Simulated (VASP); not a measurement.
# H15Br4N4 (a cell with a defect) in VASP: further runs, part 2 of 3

VASP 6.6.1. The steps go on from the part before.

### 3 Single point, PBE+D3(BJ)

Contents of INCAR:

```
ALGO     = Fast           # electronic algorithm
EDIFF    = 1E-6           # SCF threshold, eV
ENCUT    = 520            # plane-wave cutoff, eV
GGA      = PE             # functional
ISIF     = 2              # what is computed and relaxed
ISMEAR   = -1             # smearing method
IVDW     = 12             # dispersion correction
LASPH    = T              # aspherical terms in the spheres
LCHARG   = F              # write CHGCAR
LREAL    = Auto         
LWAVE    = F              # write WAVECAR
NBANDS   = 48             # bands
NELM     = 100            # most SCF steps
PREC     = Accurate       # precision mode
SIGMA    = 0.05           # smearing width, eV
```

Contents of KPOINTS:

```
k-points
0
Gamma
  2 2 2
```

Contents of POSCAR:

```
H15Br4N4
1.0
   -4.0800000000      4.0800000000      4.0800000000
    4.0800000000     -4.0800000000      4.0800000000
    4.0800000000      4.0800000000     -4.0800000000
H Br N
15 4 4
Direct
   -0.1106495098     -0.1991299020     -0.0863480392
    0.9033210784      0.3643137255      0.3388848039
    0.5642156863      0.8791421569      0.5087009804
    0.3159803922      0.5811397059     -0.1057720588
    0.3741053922      0.0049142157      0.5106617647
    0.0028431373     -0.0413357843      0.8093995098
    0.0428186275      0.3083823529      0.5399264706
    0.6520465686      0.1418504902      0.6737500000
    0.4201102941      0.3827083333     -0.1252205882
    0.0738480392      0.5703308824      0.5845220588
   -0.0067279412      1.1175367647      0.0570098039
   -0.1620710784      0.3704166667      0.5521691176
    1.1658333333     -0.0112009804      0.0750000000
    0.5124754902      0.0248774510      0.3658088235
    0.6090441176      0.6825980392      0.0567401961
    0.6038602941      0.5297549020      0.5420220588
   -0.0543995098     -0.0410661765      0.4743382353
   -0.0518137255      0.4751470588      0.0120833333
    0.5148529412      0.0541911765     -0.0051470588
    0.0096936275     -0.0264338235     -0.0250245098
    0.4512377451      0.5477573529     -0.0708333333
    0.5197426471      0.0013848039      0.5006372549
   -0.0418014706      0.3976470588      0.4906004902
```

Potentials or basis: VASP PAW PBE potentials, release 64 (H, Br, N).

The run is started by

```
> cat potpaw_PBE.64/H/POTCAR potpaw_PBE.64/Br/POTCAR potpaw_PBE.64/N/POTCAR > POTCAR
> mpirun -np 1 vasp_std > vasp.out
```

OUTCAR:

```text
EDIFF = 1E-6
   ENCUT = 520
   GGA = PE
   ISIF = 2
   ISMEAR = -1
   IVDW = 12
   LASPH = T
   LREAL = Auto
   NELM = 100
   PREC = Accurate
 IVDW          = 12

 ion  position               nearest neighbor table
   1  0.889  0.801  0.914-  20 1.05
   2  0.903  0.364  0.339-  23 0.92
   3  0.564  0.879  0.509-  22 1.02
   4  0.316  0.581  0.894-  21 1.03
   5  0.374  0.005  0.511-  22 1.06
   6  0.003  0.959  0.809-  20 1.12
   7  0.043  0.308  0.540-  23 1.07
   8  0.652  0.142  0.674-  22 1.08
   9  0.420  0.383  0.875-  21 1.02
  10  0.074  0.570  0.585-  23 1.02
  11  0.993  0.118  0.057-  20 1.06
  12  0.838  0.370  0.552-  23 1.07
  13  0.166  0.989  0.075-  20 1.04
  14  0.512  0.025  0.366-  22 1.01
  15  0.609  0.683  0.057-  21 1.01
  16  0.604  0.530  0.542-
  17  0.946  0.959  0.474-
  18  0.948  0.475  0.012-
  19  0.515  0.054  0.995-
  20  0.010  0.974  0.975-  13 1.04   1 1.05  11 1.06   6 1.12
  21  0.451  0.548  0.929-  15 1.01   9 1.02   4 1.03
  22  0.520  0.001  0.501-  14 1.01   3 1.02   5 1.06   8 1.08
  23  0.958  0.398  0.491-   2 0.92  10 1.02   7 1.07  12 1.07

  LATTYP: Found a body centered cubic cell.
 ALAT       =     8.1600000000

  Lattice vectors:

 A1 = (  -4.0800000000,   4.0800000000,   4.0800000000)
 A2 = (   4.0800000000,  -4.0800000000,   4.0800000000)
 A3 = (   4.0800000000,   4.0800000000,  -4.0800000000)

Analysis of symmetry for initial positions (statically):
=====================================================================
 Subroutine PRICEL returns:
 Original cell was already a primitive cell.

 Routine SETGRP: Setting up the symmetry group for a
 body centered cubic supercell.

 Subroutine GETGRP returns: Found  1 space group operations
 (whereof  1 operations were pure point group operations)
[... 163 lines left out ...]
  Fermi-wavevector in a.u.,A,eV,Ry     =   1.005792  1.900671 13.763893  1.011618
  Thomas-Fermi vector in A             =   2.138494
   LORBIT       =      0    0 simple, 1 ext, 2 COOP (PROOUT), +10 PAW based schemes
   GGA     = PE    functional components
   LHFCALC =     F    Hartree Fock is set to
   AEXX    =    0.0000 exact exchange contribution
   IVDW    =    12    specifies the selected vdW correction
   LEPSILON=     F    determine dielectric tensor
   LRPA    =     F    only Hartree local field effects (RPA)
 non-spin polarized calculation
 RMM-DIIS sequential band-by-band and
  energy-cutoff  :      520.00
  volume of cell :      271.67
 maximum number of plane-waves:      7395
 NGX is ok and might be reduce to    54
   NGX = 27   NGY = 27   NGZ = 27

 number of electron      63.0000004 magnetization

 Free energy of the ion-electron system (eV)
  ---------------------------------------------------
  ext. energy  EPLUGINS =         0.00000000
  ---------------------------------------------------
  free energy    TOTEN  =       -98.43468809 eV

  energy without entropy =      -98.36986075  energy(sigma->0) =      -98.40227442

 E-fermi :  -0.4901     XC(G=0):  -7.8587

 val. band max:       -0.5139723217   @ k =   0.0000   0.5000   0.5000
 cond. band min:      -0.4844577913   @ k =   0.0000   0.5000   0.0000
 fundamental gap:      0.0295145304
 Fermi energy:        -0.4900949043

 k-point     1 :       0.0000    0.0000    0.0000
  band No.  band energies     occupation
      1     -19.6687      2.00000
      2     -19.3183      2.00000
      3     -18.6966      2.00000
      4     -16.4861      2.00000
      5     -13.6841      2.00000
      6     -13.5256      2.00000
[... 357 lines left out ...]
     42       7.0909      0.00000
     43       7.5591      0.00000
 [bands above 43 left out]

------------------------ aborting loop because EDIFF is reached ----------------------------------------

 Edisp (eV)   -1.79869

 E8    (eV) :    -0.5347

  FORCE on cell =-STRESS in cart. coord.  units (eV):
  Direction    XX          YY          ZZ          XY          YZ          ZX
  --------------------------------------------------------------------------------------
  -------------------------------------------------------------------------------------
  Total       0.64984     2.17936     1.48083     2.77549     1.06588     1.70278
  in kB       3.83244    12.85286     8.73322    16.36854     6.28607    10.04217
  external pressure =        8.47 kB  Pullay stress =        0.00 kB

 VOLUME and BASIS-vectors are now :
 -----------------------------------------------------------------------------
  energy-cutoff  :      520.00
  volume of cell :      271.67
      direct lattice vectors                 reciprocal lattice vectors
    -4.080000000  4.080000000  4.080000000     0.000000000  0.122549020  0.122549020
     4.080000000 -4.080000000  4.080000000     0.122549020  0.000000000  0.122549020
     4.080000000  4.080000000 -4.080000000     0.122549020  0.122549020  0.000000000

 POSITION                                       TOTAL-FORCE (eV/Angst)
 -----------------------------------------------------------------------------------
      3.36670      4.08870      3.16840         1.103104     -0.462909      0.025843
     -0.81650      3.58180      3.78930        -3.788748     -4.862818      0.867422
      3.36040      0.79060      3.81340        -0.693081     -0.492980     -1.061193
      4.73030      2.56660      0.01180        -0.311519      0.925550      0.047452
      0.57720      3.58980     -0.53710        -1.240025      0.756554     -0.451565
      7.20210     -0.59740      0.62060         1.455858      1.034615     -0.563644
[... 15 lines left out ...]
     -0.07230      4.15750      0.08360         2.955101      0.529491     -0.696993
     -0.28540      4.28870      3.53020         4.276544      6.102326     -1.755907
 -----------------------------------------------------------------------------------
    total drift:                                0.013888      0.003668      0.005380

  FREE ENERGIE OF THE ION-ELECTRON SYSTEM (eV)
  ---------------------------------------------------
  free  energy   TOTEN  =      -100.2333758754 eV

  energy  without entropy=     -100.1685485335  energy(sigma->0) =     -100.20096220
```

stdout:

```text
POSCAR found type information on POSCAR H BrN
 POSCAR found :  3 types and      23 ions
 scaLAPACK will be used
 LDA part: xc-table for (Slater+PW92), standard interpolation
 POSCAR, INCAR and KPOINTS ok, starting setup
 FFT: planning ... GRIDC
 FFT: planning ... GRID_SOFT
 FFT: planning ... GRID
 WAVECAR not read
 entering main loop
```

Run time: 2.3 min. Hardware: 1 thread of Intel Xeon Platinum 8488C (Sapphire Rapids), shared host; peak memory 0.4 GiB.

What came out:

| Quantity | Value |
| --- | --- |
| Free energy | -100.2334 eV |
| Pressure | 0.8 GPa |
| Largest force | 7.656 eV/Å |
| Band gap on the k mesh | none (metal or under the smearing width) |
| Dispersion energy per atom | -0.078 eV |

Forces on the atoms (eV/Å):
```
H    1.103 -0.463  0.026
H   -3.789 -4.863  0.867
H   -0.693 -0.493 -1.061
H   -0.312  0.926  0.047
H   -1.240  0.757 -0.452
H    1.456  1.035 -0.564
H   -0.340 -0.863  0.227
H   -0.440 -0.813  0.792
H    0.209  0.113 -0.055
H    0.626  0.264  0.435
H   -0.975  0.152 -0.626
H   -0.590 -0.647  1.196
H    0.310 -0.474  0.506
H   -0.582 -0.152  1.053
H    0.165  0.415  0.051
Br   0.169 -0.843 -0.859
Br  -0.403  0.626  0.157
Br  -0.249  0.341  0.230
Br  -0.130 -0.203 -0.488
N   -1.467 -0.288  1.189
N   -0.058 -1.158 -0.220
N    2.955  0.529 -0.697
N    4.277  6.102 -1.756
```

Stress tensor (GPa, compression positive):
```
0.38 1.64 1.00
1.64 1.29 0.63
1.00 0.63 0.87
```

Caveat: the k mesh is coarse (spacing up to 0.54 Å⁻¹), so the values aren't converged; an odd number of electrons without spin polarisation forces a metal; a magnetic or distorted state may lie lower.

### 4 Single point, PBE+D3(BJ)

Contents of INCAR:

```
SYSTEM = H15Br4N4
PREC = Accurate ; ENCUT = 520
EDIFF = 1E-6 ; ISMEAR = -1
SIGMA = 0.05 ; LREAL = Auto
LASPH = .True. ; NELM = 100
ALGO = Fast ; ISIF = 2
LWAVE = .False. ; LCHARG = .False.
GGA = PE ; IVDW = 12
NBANDS = 48
```

Contents of KPOINTS:

```
Automatic mesh
0
Gamma
  2 2 2
  0 0 0
```

Contents of POSCAR:

```
H15Br4N4
1.0
   -4.0800000000      4.0800000000      4.0800000000
    4.0800000000     -4.0800000000      4.0800000000
    4.0800000000      4.0800000000     -4.0800000000
H Br N
15 4 4
Direct
   -0.0613848039      0.0718137255      0.0323651961
    1.0390563725      0.4474509804      0.3778063725
    0.4970833333      0.8230514706      0.4660171569
    0.2909191176      0.4425857843     -0.0782107843
    0.3116789216     -0.0931740196      0.4586519608
    0.0331127451      0.0309926471      0.8431004902
   -0.0599877451      0.2713480392      0.4652083333
    0.5965563725      0.1130392157      0.6569975490
    0.5547303922      0.5157475490     -0.0814583333
    0.1755514706      0.5008333333      0.6414338235
    0.2225490196      1.1242647059      0.1168137255
   -0.0608455882      0.5276348039      0.5268137255
    1.0008578431     -0.1531740196     -0.0573406863
    0.4941176471      0.0056250000      0.3666053922
    0.4539705882      0.6968137255     -0.0737745098
    0.6267524510      0.5368137255      0.5519730392
   -0.0666666667     -0.0673774510      0.4654411765
   -0.0656250000      0.4652573529      0.0216666667
    0.5124142157      0.0729534314     -0.0112254902
    0.0470588235      0.0195955882     -0.0134926471
    0.4144485294      0.5335661765     -0.1124019608
    0.4722181373     -0.0349019608      0.4930024510
    0.0279534314      0.4508333333      0.5091053922
```

Potentials or basis: VASP PAW PBE potentials, release 64 (H, Br, N).

The run is started by

```
> cat potpaw_PBE.64/H/POTCAR potpaw_PBE.64/Br/POTCAR potpaw_PBE.64/N/POTCAR > POTCAR
> mpirun -np 1 vasp_std > vasp.out
```

OUTCAR:

```text
SYSTEM = H15Br4N4
   PREC = Accurate
   ENCUT = 520
   EDIFF = 1E-6
   ISMEAR = -1
   LREAL = Auto
   LASPH = .True.
   NELM = 100
   ISIF = 2
   GGA = PE
   IVDW = 12
 IVDW          = 12

 ion  position               nearest neighbor table
   1  0.939  0.072  0.032-  20 1.05
   2  0.039  0.447  0.378-  23 0.95
   3  0.497  0.823  0.466-  22 1.04
   4  0.291  0.443  0.922-  21 1.05
   5  0.312  0.907  0.459-  22 0.98
   6  0.033  0.031  0.843-  20 1.02
   7  0.940  0.271  0.465-  23 1.08
   8  0.597  0.113  0.657-  22 1.05
   9  0.555  0.516  0.919-  21 1.00
  10  0.176  0.501  0.641-  23 0.99
  11  0.223  0.124  0.117-  20 1.05
  12  0.939  0.528  0.527-  23 0.97
  13  0.001  0.847  0.943-  20 1.05
  14  0.494  0.006  0.367-  22 1.07
  15  0.454  0.697  0.926-  21 1.00
  16  0.627  0.537  0.552-
  17  0.933  0.933  0.465-
  18  0.934  0.465  0.022-
  19  0.512  0.073  0.989-
  20  0.047  0.020  0.987-   6 1.02   1 1.05  11 1.05  13 1.05
  21  0.414  0.534  0.888-   9 1.00  15 1.00   4 1.05
  22  0.472  0.965  0.493-   5 0.98   3 1.04   8 1.05  14 1.07
  23  0.028  0.451  0.509-   2 0.95  12 0.97  10 0.99   7 1.08
[... 216 lines left out ...]
 Fermi energy:        -0.4033694675

 k-point     1 :       0.0000    0.0000    0.0000
  band No.  band energies     occupation
      1     -19.6471      2.00000
      2     -19.4962      2.00000
      3     -19.2483      2.00000
      4     -16.2841      2.00000
      5     -13.6973      2.00000
      6     -13.5188      2.00000
[... 357 lines left out ...]
     42       7.5837      0.00000
     43       7.8063      0.00000
 [bands above 43 left out]

------------------------ aborting loop because EDIFF is reached ----------------------------------------

 Edisp (eV)   -1.78330

 E8    (eV) :    -0.5280

  FORCE on cell =-STRESS in cart. coord.  units (eV):
  Direction    XX          YY          ZZ          XY          YZ          ZX
  --------------------------------------------------------------------------------------
  -------------------------------------------------------------------------------------
  Total       3.95856     5.22516     1.52683     0.84327     1.09418    -3.52300
  in kB      23.34574    30.81551     9.00450     4.97321     6.45294   -20.77697
  external pressure =       21.06 kB  Pullay stress =        0.00 kB

 VOLUME and BASIS-vectors are now :
 -----------------------------------------------------------------------------
  energy-cutoff  :      520.00
  volume of cell :      271.67
      direct lattice vectors                 reciprocal lattice vectors
    -4.080000000  4.080000000  4.080000000     0.000000000  0.122549020  0.122549020
     4.080000000 -4.080000000  4.080000000     0.122549020  0.000000000  0.122549020
     4.080000000  4.080000000 -4.080000000     0.122549020  0.122549020  0.000000000

 POSITION                                       TOTAL-FORCE (eV/Angst)
 -----------------------------------------------------------------------------------
     -3.40450      3.66860      3.99050        -0.629413      0.437547      0.042976
      3.20770     -0.12480      0.44350        -2.782583     -1.839358      2.757069
      3.23130      0.57140      3.48480         0.342752      0.486765      0.291269
      4.37970      3.14210     -0.76820        -0.089480      0.344433      1.439840
      4.29950     -0.55690      3.10020         1.325535     -1.621230     -1.689493
      3.43120      3.44850     -3.17830        -0.619506     -0.704207      0.570526
[... 15 lines left out ...]
      4.02240      0.00050      3.85280        -1.992922      0.774567      2.899158
      3.80250      0.35180     -0.12370        -1.797953      1.750170     -3.826571
 -----------------------------------------------------------------------------------
    total drift:                                0.001027     -0.006071     -0.003125

  FREE ENERGIE OF THE ION-ELECTRON SYSTEM (eV)
  ---------------------------------------------------
  free  energy   TOTEN  =      -100.9697005776 eV

  energy  without entropy=     -100.8952937595  energy(sigma->0) =     -100.93249717
```

Wall time 2.7 min (1 thread of Intel Xeon Platinum 8488C (Sapphire Rapids), shared host); peak memory 0.41 GiB.

What came out:

```
Free energy                : -100.9697 eV
Pressure                   : 2.1 GPa
Largest force              : 4.576 eV/Å
Band gap on the k mesh     : none (metal or under the smearing width)
Dispersion energy per atom : -0.078 eV
```

Forces in eV/Å, atoms in the order of the input:
```
H   -0.629  0.438  0.043
H   -2.783 -1.839  2.757
H    0.343  0.487  0.291
H   -0.089  0.344  1.440
H    1.326 -1.621 -1.689
H   -0.620 -0.704  0.571
H    0.720 -0.645  0.681
H   -0.302 -0.129 -0.523
H   -0.296  0.724 -0.204
H    0.708  2.262  1.298
H    0.079 -0.625 -0.250
H    2.751 -1.430 -0.884
H    0.697 -0.428  0.122
H    0.531  0.408 -0.813
H    0.952 -0.048  0.319
Br   0.126 -0.694 -0.393
Br   0.082 -0.129  0.365
Br  -0.283  0.128  0.573
Br  -0.015  0.359 -0.467
N    0.784  1.344 -0.631
N   -0.290 -0.725 -1.677
N   -1.993  0.775  2.899
N   -1.798  1.750 -3.827
```

Levels at points of the mesh, in eV from the Fermi level:
```tsv
k point	band 28	band 29	band 30	band 31	band 32	band 33	band 34	band 35
(0.00, 0.00, 0.00)	-0.50	-0.32	-0.31	-0.10	-0.04	3.59	5.06	5.58
(0.50, 0.00, 0.00)	-0.73	-0.66	-0.34	-0.28	0.03	5.22	5.30	6.06
(0.00, 0.50, 0.00)	-0.73	-0.60	-0.52	-0.27	-0.08	5.09	5.46	5.99
(0.00, 0.00, 0.50)	-0.82	-0.71	-0.60	-0.18	-0.02	5.03	5.29	6.03
(0.50, 0.00, 0.50)	-0.70	-0.67	-0.54	-0.24	0.03	5.04	5.57	5.91
(0.50, 0.50, 0.00)	-0.78	-0.58	-0.33	-0.16	0.00	4.87	5.47	6.11
(0.00, 0.50, 0.50)	-0.71	-0.62	-0.46	-0.30	0.06	5.11	5.40	6.12
(0.50, 0.50, 0.50)	-0.56	-0.54	-0.43	-0.11	-0.06	5.74	6.01	6.09
```

Caveat: the k mesh is coarse (spacing up to 0.54 Å⁻¹), so the values aren't converged; an odd number of electrons without spin polarisation forces a metal; a magnetic or distorted state may lie lower.

[end of part 2 of 3]
